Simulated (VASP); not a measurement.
# A VASP study of Fe (LDA): structure first, properties next, part 2 of 4

What structure and properties does LDA give Fe, and how near are they to the measured ones? The start is a cell from a database of measured crystal structures.

VASP 6.6.1; LDA, spin-polarised from a ferromagnetic start (one magnetic atom a cell); plane waves and PAW (Fe).

Still holding for the runs below: The cell holds one magnetic atom, so no antiferromagnetic order fits into it.

So far, moment of the cell, from the last line of the log (μB): step 2 (full relaxation (LDA)) 1.99. The relaxed cell has a = 2.748 Å (conventional setting).

The database entry behind the starting cell differs from later determinations by our own check (an axis about 0.7 % long against later determinations), so it need not match the best structure at ambient conditions.

## (3) Second relaxation

A relaxation keeps the plane waves of the cell it began with, so it is repeated from the new cell, on a basis made for it.

File INCAR:

```
SYSTEM = Fe
PREC = Accurate
ENCUT = 400
EDIFF = 1E-06
NELM = 100
ISMEAR = 1
SIGMA = 0.2
LREAL = .FALSE.
ALGO = Normal
GGA = CA
NBANDS = 10
ISPIN = 2
MAGMOM = 3
LMAXMIX = 4
LORBIT = 11
LWAVE = .FALSE.
LCHARG = .FALSE.
KPAR = 2
IBRION = 2
NSW = 60
ISIF = 3
EDIFFG = -0.01
```

File POSCAR:

```
Fe
1.0
   -1.3742204346      1.3742204346      1.3742204346
    1.3742204346     -1.3742204346      1.3742204346
    1.3742204346      1.3742204346     -1.3742204346
Fe
1
Direct
    0.0000000000      0.0000000000      0.0000000000
```

File KPOINTS:

```
Automatic mesh
0
Gamma
13 13 13
0 0 0
```

PAW data sets: Fe (LDA family, release 64).

Started as:

```
> mpirun -np 2 vasp_std
```

The log of the run:

```text
[... set-up lines as in an earlier step ...]
 entering main loop
       N       E                     dE             d eps       ncg     rms          rms(c)
DAV:   1     0.116064206802E+02    0.11606E+02   -0.34898E+03  3658   0.844E+02
DAV:   2    -0.988249902921E+01   -0.21489E+02   -0.19771E+02  3414   0.116E+02
DAV:   3    -0.102384803758E+02   -0.35598E+00   -0.35494E+00  3760   0.194E+01
DAV:   4    -0.102399924114E+02   -0.15120E-02   -0.15118E-02  3640   0.113E+00
DAV:   5    -0.102400049394E+02   -0.12528E-04   -0.12528E-04  3688   0.998E-02    0.132E+01
DAV:   6    -0.929698174031E+01    0.94302E+00   -0.10061E+01  3630   0.519E+01    0.442E+00
DAV:   7    -0.924744850385E+01    0.49533E-01   -0.43389E-01  3694   0.108E+01    0.286E+00
DAV:   8    -0.923607648358E+01    0.11372E-01   -0.47423E-03  4190   0.528E-01    0.133E+00
DAV:   9    -0.922713894140E+01    0.89375E-02   -0.64477E-03  4348   0.611E-01    0.284E-01
DAV:  10    -0.922714680828E+01   -0.78669E-05   -0.33434E-05  4080   0.929E-02    0.223E-01
DAV:  11    -0.922722047305E+01   -0.73665E-04   -0.29627E-04  4242   0.235E-01    0.255E-02
DAV:  12    -0.922722348194E+01   -0.30089E-05   -0.13857E-06  2448   0.181E-02    0.143E-02
DAV:  13    -0.922722574093E+01   -0.22590E-05   -0.10212E-06  1892   0.963E-03    0.125E-02
DAV:  14    -0.922722461608E+01    0.11249E-05   -0.39095E-07  1692   0.813E-03    0.128E-03
DAV:  15    -0.922722467884E+01   -0.62760E-07   -0.13098E-08  1692   0.177E-03
   1 F= -.92272247E+01 E0= -.92272978E+01  d E =-.922722E+01  mag=     1.9894
 curvature:   0.00 expect dE= 0.000E+00 dE for cont linesearch  0.000E+00
 trial: gam= 0.00000 g(F)=  0.235E-63 g(S)=  0.876E-04 ort = 0.000E+00 (trialstep = 0.100E+01)
 search vector abs. value=  0.876E-04
 bond charge predicted
       N       E                     dE             d eps       ncg     rms          rms(c)
DAV:   1    -0.922819667021E+01   -0.97205E-03   -0.20500E-02  3598   0.257E+00    0.302E-01
DAV:   2    -0.922731942707E+01    0.87724E-03   -0.89058E-03  3652   0.143E+00    0.248E-01
DAV:   3    -0.922722401095E+01    0.95416E-04   -0.55395E-04  3652   0.378E-01    0.974E-02
DAV:   4    -0.922721351195E+01    0.10499E-04   -0.47831E-06  3708   0.349E-02    0.219E-02
DAV:   5    -0.922720454047E+01    0.89715E-05   -0.10403E-05  3584   0.294E-02    0.316E-03
DAV:   6    -0.922720458716E+01   -0.46690E-07   -0.11836E-07  1688   0.361E-03
   2 F= -.92272046E+01 E0= -.92272330E+01  d E =0.200917E-04  mag=     1.9842
 trial-energy change:    0.000020  1 .order    0.000017   -0.000088    0.000122
 step:   0.4180(harm=  0.4180)  dis= 0.00000  next Energy=    -9.227243 (dE=-0.183E-04)
 bond charge predicted
       N       E                     dE             d eps       ncg     rms          rms(c)
DAV:   1    -0.922757926162E+01   -0.37472E-03   -0.69499E-03  3598   0.150E+00    0.176E-01
DAV:   2    -0.922728085793E+01    0.29840E-03   -0.30138E-03  3654   0.828E-01    0.144E-01
DAV:   3    -0.922724922202E+01    0.31636E-04   -0.18375E-04  3650   0.218E-01    0.572E-02
DAV:   4    -0.922724565572E+01    0.35663E-05   -0.15577E-06  3126   0.200E-02    0.130E-02
DAV:   5    -0.922724233718E+01    0.33185E-05   -0.35413E-06  3422   0.165E-02    0.179E-03
DAV:   6    -0.922724238159E+01   -0.44406E-07   -0.34407E-08  1680   0.179E-03
   3 F= -.92272424E+01 E0= -.92272971E+01  d E =-.177028E-04  mag=     1.9873
 curvature:  -0.21 expect dE=-0.924E-07 dE for cont linesearch -0.924E-07
 trial: gam= 0.00000 g(F)=  0.103E-62 g(S)=  0.442E-06 ort =-0.622E-05 (trialstep = 0.884E+00)
 search vector abs. value=  0.442E-06
 reached required accuracy - stopping structural energy minimisation
```

Run time: 24 s. Hardware: 2 MPI ranks of AMD EPYC 7R43, shared host; peak memory 0.18 GiB.

From OUTCAR (step 3):

```text
  LATTYP: Found a body centered cubic cell.
 ALAT       =     2.7484408692

The static configuration has the point symmetry O_h .

 Found     84 irreducible k-points:

   ENCUT  =  400.0 eV  29.40 Ry    5.42 a.u.   3.88  3.88  3.88*2*pi/ulx,y,z

   NELECT =       8.0000    total number of electrons

 E-fermi :   6.8151

 spin component 1
 k-point     1 :       0.0000    0.0000    0.0000
  band No.  band energies     occupation
    ...
      2       4.2335      1.00000
      3       4.2335      1.00000
      4       4.2335      1.00000
      5       5.7971      1.00000
      6       5.7971      1.00000
      7      32.4603      0.00000
      8      32.4603      0.00000
      9      32.4603      0.00000
     10      38.2327      0.00000

 k-point     2 :       0.0769    0.0000    0.0000
  band No.  band energies     occupation
    ...
      2       4.1550      1.00000
      3       4.2254      1.00000
      4       4.3861      1.00000
      5       5.7191      1.00000
      6       5.8040      1.00000
      7      31.0272      0.00000
      8      32.1267      0.00000
      9      32.3567      0.00000
     10      37.5113      0.00000

 k-point     3 :       0.1538    0.0000    0.0000
  band No.  band energies     occupation
    ...
      2       3.9410      1.00000
      3       4.1656      1.00000
      4       4.8216      1.00000
      5       5.5792      1.00000
      6       5.8260      1.00000
      7      27.9767      0.00000
      8      30.9214      0.00000
      9      32.1221      0.00000
     10      35.6661      0.00000

 k-point     4 :       0.2308    0.0000    0.0000
  band No.  band energies     occupation
    ...
      2       3.6491      1.00000
      3       4.0723      1.00000
      4       5.4730      1.00000
      5       5.5531      1.00000
      6       5.8681      1.00000
      7      24.4017      0.00000
      8      29.2131      0.00000
      9      31.8766      0.00000
     10      33.1090      0.00000

  Total        0.0017478      0.0017478      0.0017478     -0.0000000     -0.0000000     -0.0000000
  in kB        0.2701535      0.2701535      0.2701535     -0.0000000     -0.0000000     -0.0000000
  external PRESSURE =       0.2701535 kB  Pullay stress =       0.0000000 kB

  energy-cutoff  :      400.00
  volume of cell :       10.37
      direct lattice vectors                 reciprocal lattice vectors
    -1.373538549  1.373538549  1.373538549     0.000000000  0.364023274  0.364023274
     1.373538549 -1.373538549  1.373538549     0.364023274  0.000000000  0.364023274
     1.373538549  1.373538549 -1.373538549     0.364023274  0.364023274  0.000000000

 POSITION                                       TOTAL-FORCE (eV/Angst)
 -----------------------------------------------------------------------------------
      0.00000      0.00000      0.00000         0.000000     -0.000000     -0.000000
 -----------------------------------------------------------------------------------
    total drift:                                0.000000     -0.000000      0.000000

  FREE ENERGIE OF THE ION-ELECTRON SYSTEM (eV)
  ---------------------------------------------------
  free  energy   TOTEN  =        -9.2272423816 eV

  energy  without entropy=       -9.2274063933  energy(sigma->0) =       -9.22729705

 total charge
# of ion       s       p       d       tot
------------------------------------------
    1        0.528   0.621   6.335   7.484

 magnetization (x)
# of ion       s       p       d       tot
------------------------------------------
    1       -0.010  -0.035   1.999   1.954

[... 5 parts as in an earlier step ...]

[... 10 further parts left out ...]
```

CONTCAR:

```
Fe
   1.00000000000000
    -1.3735385487407441    1.3735385487407441    1.3735385487407441
     1.3735385487407441   -1.3735385487407441    1.3735385487407441
     1.3735385487407441    1.3735385487407441   -1.3735385487407441
  Fe
     1
Direct
     0.0000000000000000    0.0000000000000000    0.0000000000000000
```

Little changed from the start: no atom moved by 0.005 Å and no cell edge by 0.1 %.

Numbers from this step:

```yaml
free_energy_toten: -9.227 eV
energy_at_zero_smearing: -9.227 eV
fermi_energy: 6.815 eV
pressure: 0.02702 GPa
moment_of_the_cell_from_the_last_line_of_the_log: 1.987 μB
scf_cycles_over_all_ionic_steps: 27
```

It ends with forces that vanish by symmetry and a pressure of 0.03 GPa. The volume moved by only 0.15 %, so the volume is settled.

## (4) Single point with fields (LDA)

The relaxed cell gets a fresh self-consistent run, on a basis set for its own volume, to fix the density and to check the remaining stress.

Changes to INCAR since step 3:

```diff
@@ -16,7 +16,5 @@
 LWAVE = .FALSE.
-LCHARG = .FALSE.
-KPAR = 2
-IBRION = 2
-NSW = 60
-ISIF = 3
-EDIFFG = -0.01
+LCHARG = .TRUE.
+ISIF = 2
+LELF = .TRUE.
+LVHAR = .TRUE.
```

File POSCAR:

```
Fe
1.0
   -1.3735385487      1.3735385487      1.3735385487
    1.3735385487     -1.3735385487      1.3735385487
    1.3735385487      1.3735385487     -1.3735385487
Fe
1
Direct
    0.0000000000      0.0000000000      0.0000000000
```

KPOINTS is that of step 3.

Started as:

```
> mpirun -np 2 vasp_std
```

The log of the run:

```text
[banner, memory and clock lines left out]
running    2 mpi-ranks, on    1 nodes
 distrk:  each k-point on    2 cores,    1 groups
 distr:  one band on    1 cores,    2 groups

 POSCAR found type information on POSCAR Fe
 POSCAR found :  1 types and       1 ions
 LDA part: xc-table for (Slater(with rela. corr.)+CA(PZ))
 , standard interpolation
 POSCAR, INCAR and KPOINTS ok, starting setup
 FFT: planning ... GRIDC
 FFT: planning ... GRID_SOFT
 FFT: planning ... GRID
 WAVECAR not read
 entering main loop
       N       E                     dE             d eps       ncg     rms          rms(c)
DAV:   1     0.121653132404E+02    0.12165E+02   -0.34936E+03  3666   0.850E+02
DAV:   2    -0.990548814108E+01   -0.22071E+02   -0.20368E+02  3418   0.119E+02
DAV:   3    -0.102370192366E+02   -0.33153E+00   -0.33064E+00  3728   0.188E+01
DAV:   4    -0.102385183449E+02   -0.14991E-02   -0.14990E-02  3656   0.114E+00
DAV:   5    -0.102385312113E+02   -0.12866E-04   -0.12866E-04  3684   0.103E-01    0.132E+01
DAV:   6    -0.929666862424E+01    0.94186E+00   -0.10024E+01  3626   0.518E+01    0.440E+00
DAV:   7    -0.924744510521E+01    0.49224E-01   -0.42854E-01  3700   0.108E+01    0.285E+00
DAV:   8    -0.923602980106E+01    0.11415E-01   -0.47365E-03  4188   0.529E-01    0.133E+00
DAV:   9    -0.922710456188E+01    0.89252E-02   -0.64742E-03  4372   0.613E-01    0.282E-01
DAV:  10    -0.922710747912E+01   -0.29172E-05   -0.34486E-05  4066   0.955E-02    0.220E-01
DAV:  11    -0.922717879678E+01   -0.71318E-04   -0.29441E-04  4246   0.234E-01    0.255E-02
DAV:  12    -0.922718171676E+01   -0.29200E-05   -0.14481E-06  2432   0.187E-02    0.142E-02
DAV:  13    -0.922718392184E+01   -0.22051E-05   -0.10484E-06  1894   0.975E-03    0.122E-02
DAV:  14    -0.922718287484E+01    0.10470E-05   -0.39682E-07  1710   0.823E-03    0.134E-03
DAV:  15    -0.922718294032E+01   -0.65486E-07   -0.14169E-08  1698   0.183E-03
   1 F= -.92271829E+01 E0= -.92272380E+01  d E =0.165293E-03  mag=     1.9873
```

Run time: 14 s. Hardware: 2 MPI ranks; peak memory 0.15 GiB.

Parts of OUTCAR (step 4):

```text
  LATTYP: Found a body centered cubic cell.
 ALAT       =     2.7470770974

The static configuration has the point symmetry O_h .

 Found     84 irreducible k-points:

   NELECT =       8.0000    total number of electrons

 E-fermi :   6.8151

 spin component 1
 k-point     1 :       0.0000    0.0000    0.0000
  band No.  band energies     occupation
    ...
      2       4.2334      1.00000
      3       4.2334      1.00000
      4       4.2334      1.00000
      5       5.7971      1.00000
      6       5.7971      1.00000
      7      32.4603      0.00000
      8      32.4603      0.00000
      9      32.4603      0.00000
     10      38.2328      0.00000

 k-point     2 :       0.0769    0.0000    0.0000
  band No.  band energies     occupation
    ...
      2       4.1549      1.00000
      3       4.2253      1.00000
      4       4.3860      1.00000
      5       5.7190      1.00000
      6       5.8040      1.00000
      7      31.0272      0.00000
      8      32.1268      0.00000
      9      32.3568      0.00000
     10      37.5113      0.00000

 k-point     3 :       0.1538    0.0000    0.0000
  band No.  band energies     occupation
    ...
      2       3.9410      1.00000
      3       4.1656      1.00000
      4       4.8215      1.00000
      5       5.5792      1.00000
      6       5.8260      1.00000
      7      27.9768      0.00000
      8      30.9215      0.00000
      9      32.1221      0.00000
     10      35.6661      0.00000

 k-point     4 :       0.2308    0.0000    0.0000
  band No.  band energies     occupation
    ...
      2       3.6490      1.00000
      3       4.0722      1.00000
      4       5.4730      1.00000
      5       5.5531      1.00000
      6       5.8681      1.00000
      7      24.4017      0.00000
      8      29.2132      0.00000
      9      31.8766      0.00000
     10      33.1090      0.00000

  Total        0.0005050      0.0005050      0.0005050      0.0000000     -0.0000000      0.0000000
  in kB        0.0780518      0.0780518      0.0780518      0.0000000     -0.0000000      0.0000000
  external PRESSURE =       0.0780518 kB  Pullay stress =       0.0000000 kB

 POSITION                                       TOTAL-FORCE (eV/Angst)
 -----------------------------------------------------------------------------------
      0.00000      0.00000      0.00000         0.000000     -0.000000      0.000000
 -----------------------------------------------------------------------------------
    total drift:                                0.000000      0.000000      0.000000

  FREE ENERGIE OF THE ION-ELECTRON SYSTEM (eV)
  ---------------------------------------------------
  free  energy   TOTEN  =        -9.2271829403 eV

  energy  without entropy=       -9.2273482331  energy(sigma->0) =       -9.22723804

[... 9 parts as in an earlier step ...]

[... 9 further parts left out ...]
```

With spin, VASP writes an ELF for each channel.

Numbers from this step:

```
SCF cycles : 15
pressure   : 0.007805 GPa
```

Valence electrons inside each PAW sphere by angular momentum. Sphere charges, by row:

| atom | s (e) | p (e) | d (e) | tot (e) |
| --- | --- | --- | --- | --- |
| Fe1 | 0.528 | 0.621 | 6.335 | 7.484 |

Spin density in the ac plane of the conventional cell at fractional y = 0.000, with atoms of Fe within 0.2 Å of it.

Ten even steps from '_' (0.0 e/Å³) to '@' (3.1 e/Å³), each cell a mean:
```
%%##==::______________::++##
++==::..______________..--++
::::..__________________..::
____________________________
____________________________
____________________________
____________________________
____________________________
____________________________
::..______________________..
++--::________________..::==
%%**==::______________::==##
@@%%++::____________..--**%%
```
Columns run along a (2.7 Å), rows up along c (2.7 Å), edges of the conventional cell, whose origin can differ from the input's. Atoms in or near the plane, at fractional coordinates: Fe at (0.00, 0.00).

Valence density in the ac plane of the conventional cell at fractional y = 0.000, with atoms of Fe within 0.2 Å of it. It is the smooth field of the valence electrons, not physical close to the nuclei.

Values in e/Å³, 13 rows by 14 columns, each cell a mean:
```
7.0 5.8 3.7 1.7 0.6 0.4 0.3 0.3 0.3 0.4 0.8 2.1 4.1 6.2
4.5 3.7 2.4 1.1 0.5 0.3 0.3 0.3 0.3 0.4 0.6 1.4 2.7 4.0
2.0 1.7 1.1 0.6 0.4 0.3 0.3 0.3 0.3 0.3 0.4 0.7 1.2 1.8
0.7 0.6 0.5 0.4 0.3 0.3 0.3 0.3 0.3 0.3 0.3 0.4 0.5 0.6
0.4 0.4 0.3 0.3 0.3 0.3 0.3 0.3 0.3 0.3 0.3 0.3 0.3 0.4
0.3 0.3 0.3 0.3 0.3 0.3 0.3 0.3 0.3 0.3 0.3 0.3 0.3 0.3
0.3 0.3 0.3 0.3 0.3 0.3 0.3 0.3 0.3 0.3 0.3 0.3 0.3 0.3
0.3 0.3 0.3 0.3 0.3 0.3 0.3 0.3 0.3 0.3 0.3 0.3 0.3 0.3
0.6 0.5 0.4 0.4 0.3 0.3 0.3 0.3 0.3 0.3 0.3 0.4 0.4 0.5
1.4 1.2 0.8 0.5 0.4 0.3 0.3 0.3 0.3 0.3 0.4 0.6 0.9 1.3
3.7 3.1 2.0 1.0 0.5 0.3 0.3 0.3 0.3 0.4 0.5 1.2 2.2 3.3
6.5 5.4 3.4 1.5 0.6 0.4 0.3 0.3 0.3 0.4 0.8 1.9 3.8 5.7
8.0 6.7 4.2 1.9 0.7 0.4 0.3 0.3 0.3 0.4 0.9 2.4 4.7 7.1
```
Columns run along a (2.7 Å), rows up along c (2.7 Å), edges of the conventional cell, whose origin can differ from the input's. Atoms in or near the plane, at fractional coordinates: Fe at (0.00, 0.00).

Electrostatic potential energy in the ac plane of the conventional cell at fractional y = 0.000, with atoms of Fe within 0.2 Å of it. With pseudopotentials it is smooth inside the atoms' cores, unlike the true potential.

Values in eV, 13 rows by 14 columns, each cell a mean:
```
-30 -29 -26 -20 -12  -5  -1   1  -1  -6 -14 -21 -27 -29
-27 -26 -22 -16  -9  -3   0   1   0  -4 -11 -18 -23 -26
-21 -20 -16 -11  -5  -1   1   1   0  -2  -6 -12 -17 -20
-12 -11  -8  -5  -2   0   1   1   1   0  -2  -5  -9 -11
 -5  -4  -2  -1   0   1   1   1   1   1   0  -1  -3  -4
  0   0   0   1   1   1   1   1   1   1   1   1   0   0
  0   0   1   1   1   1   1   1   1   1   1   1   1   0
 -2  -2  -1   0   1   1   1   1   1   1   0   0  -1  -2
-10  -9  -7  -4  -1   0   1   1   1   0  -2  -4  -7 -10
-19 -17 -14  -9  -4  -1   1   1   0  -1  -5 -10 -15 -18
-26 -24 -21 -15  -8  -2   0   1   0  -3 -10 -17 -21 -25
-30 -28 -25 -19 -11  -4   0   1  -1  -5 -13 -21 -26 -29
-30 -30 -27 -21 -13  -5  -1   0  -1  -6 -15 -22 -28 -30
```
Columns run along a (2.7 Å; values clipped at the 3rd and 97th percentile), rows up along c (2.7 Å), edges of the conventional cell, whose origin can differ from the input's. Atoms in or near the plane, at fractional coordinates: Fe at (0.00, 0.00).

In this run the pressure is 0.01 GPa, small enough to go on.

(Continued in part 3 of 4.)

[Lines on the potential files, build, host, timing and source positions are cut from VASP's logs without a mark.]

[Logs are printed without paths, hosts, clocks, repeated set-up lines and the standing remarks that a program may print on its own settings, such as how far it seeks lower states.]

[Hosts, paths, dates, database ids (printed as entryN), source tags and the programs' standing remarks are cut or masked in the printed files.]

[A measured line is paired with the nearest computed mode of its activity, which favours agreement.]

[In band tables of VASP the shares of atoms and orbitals are scaled to a sum of 1 inside the atoms' spheres.]
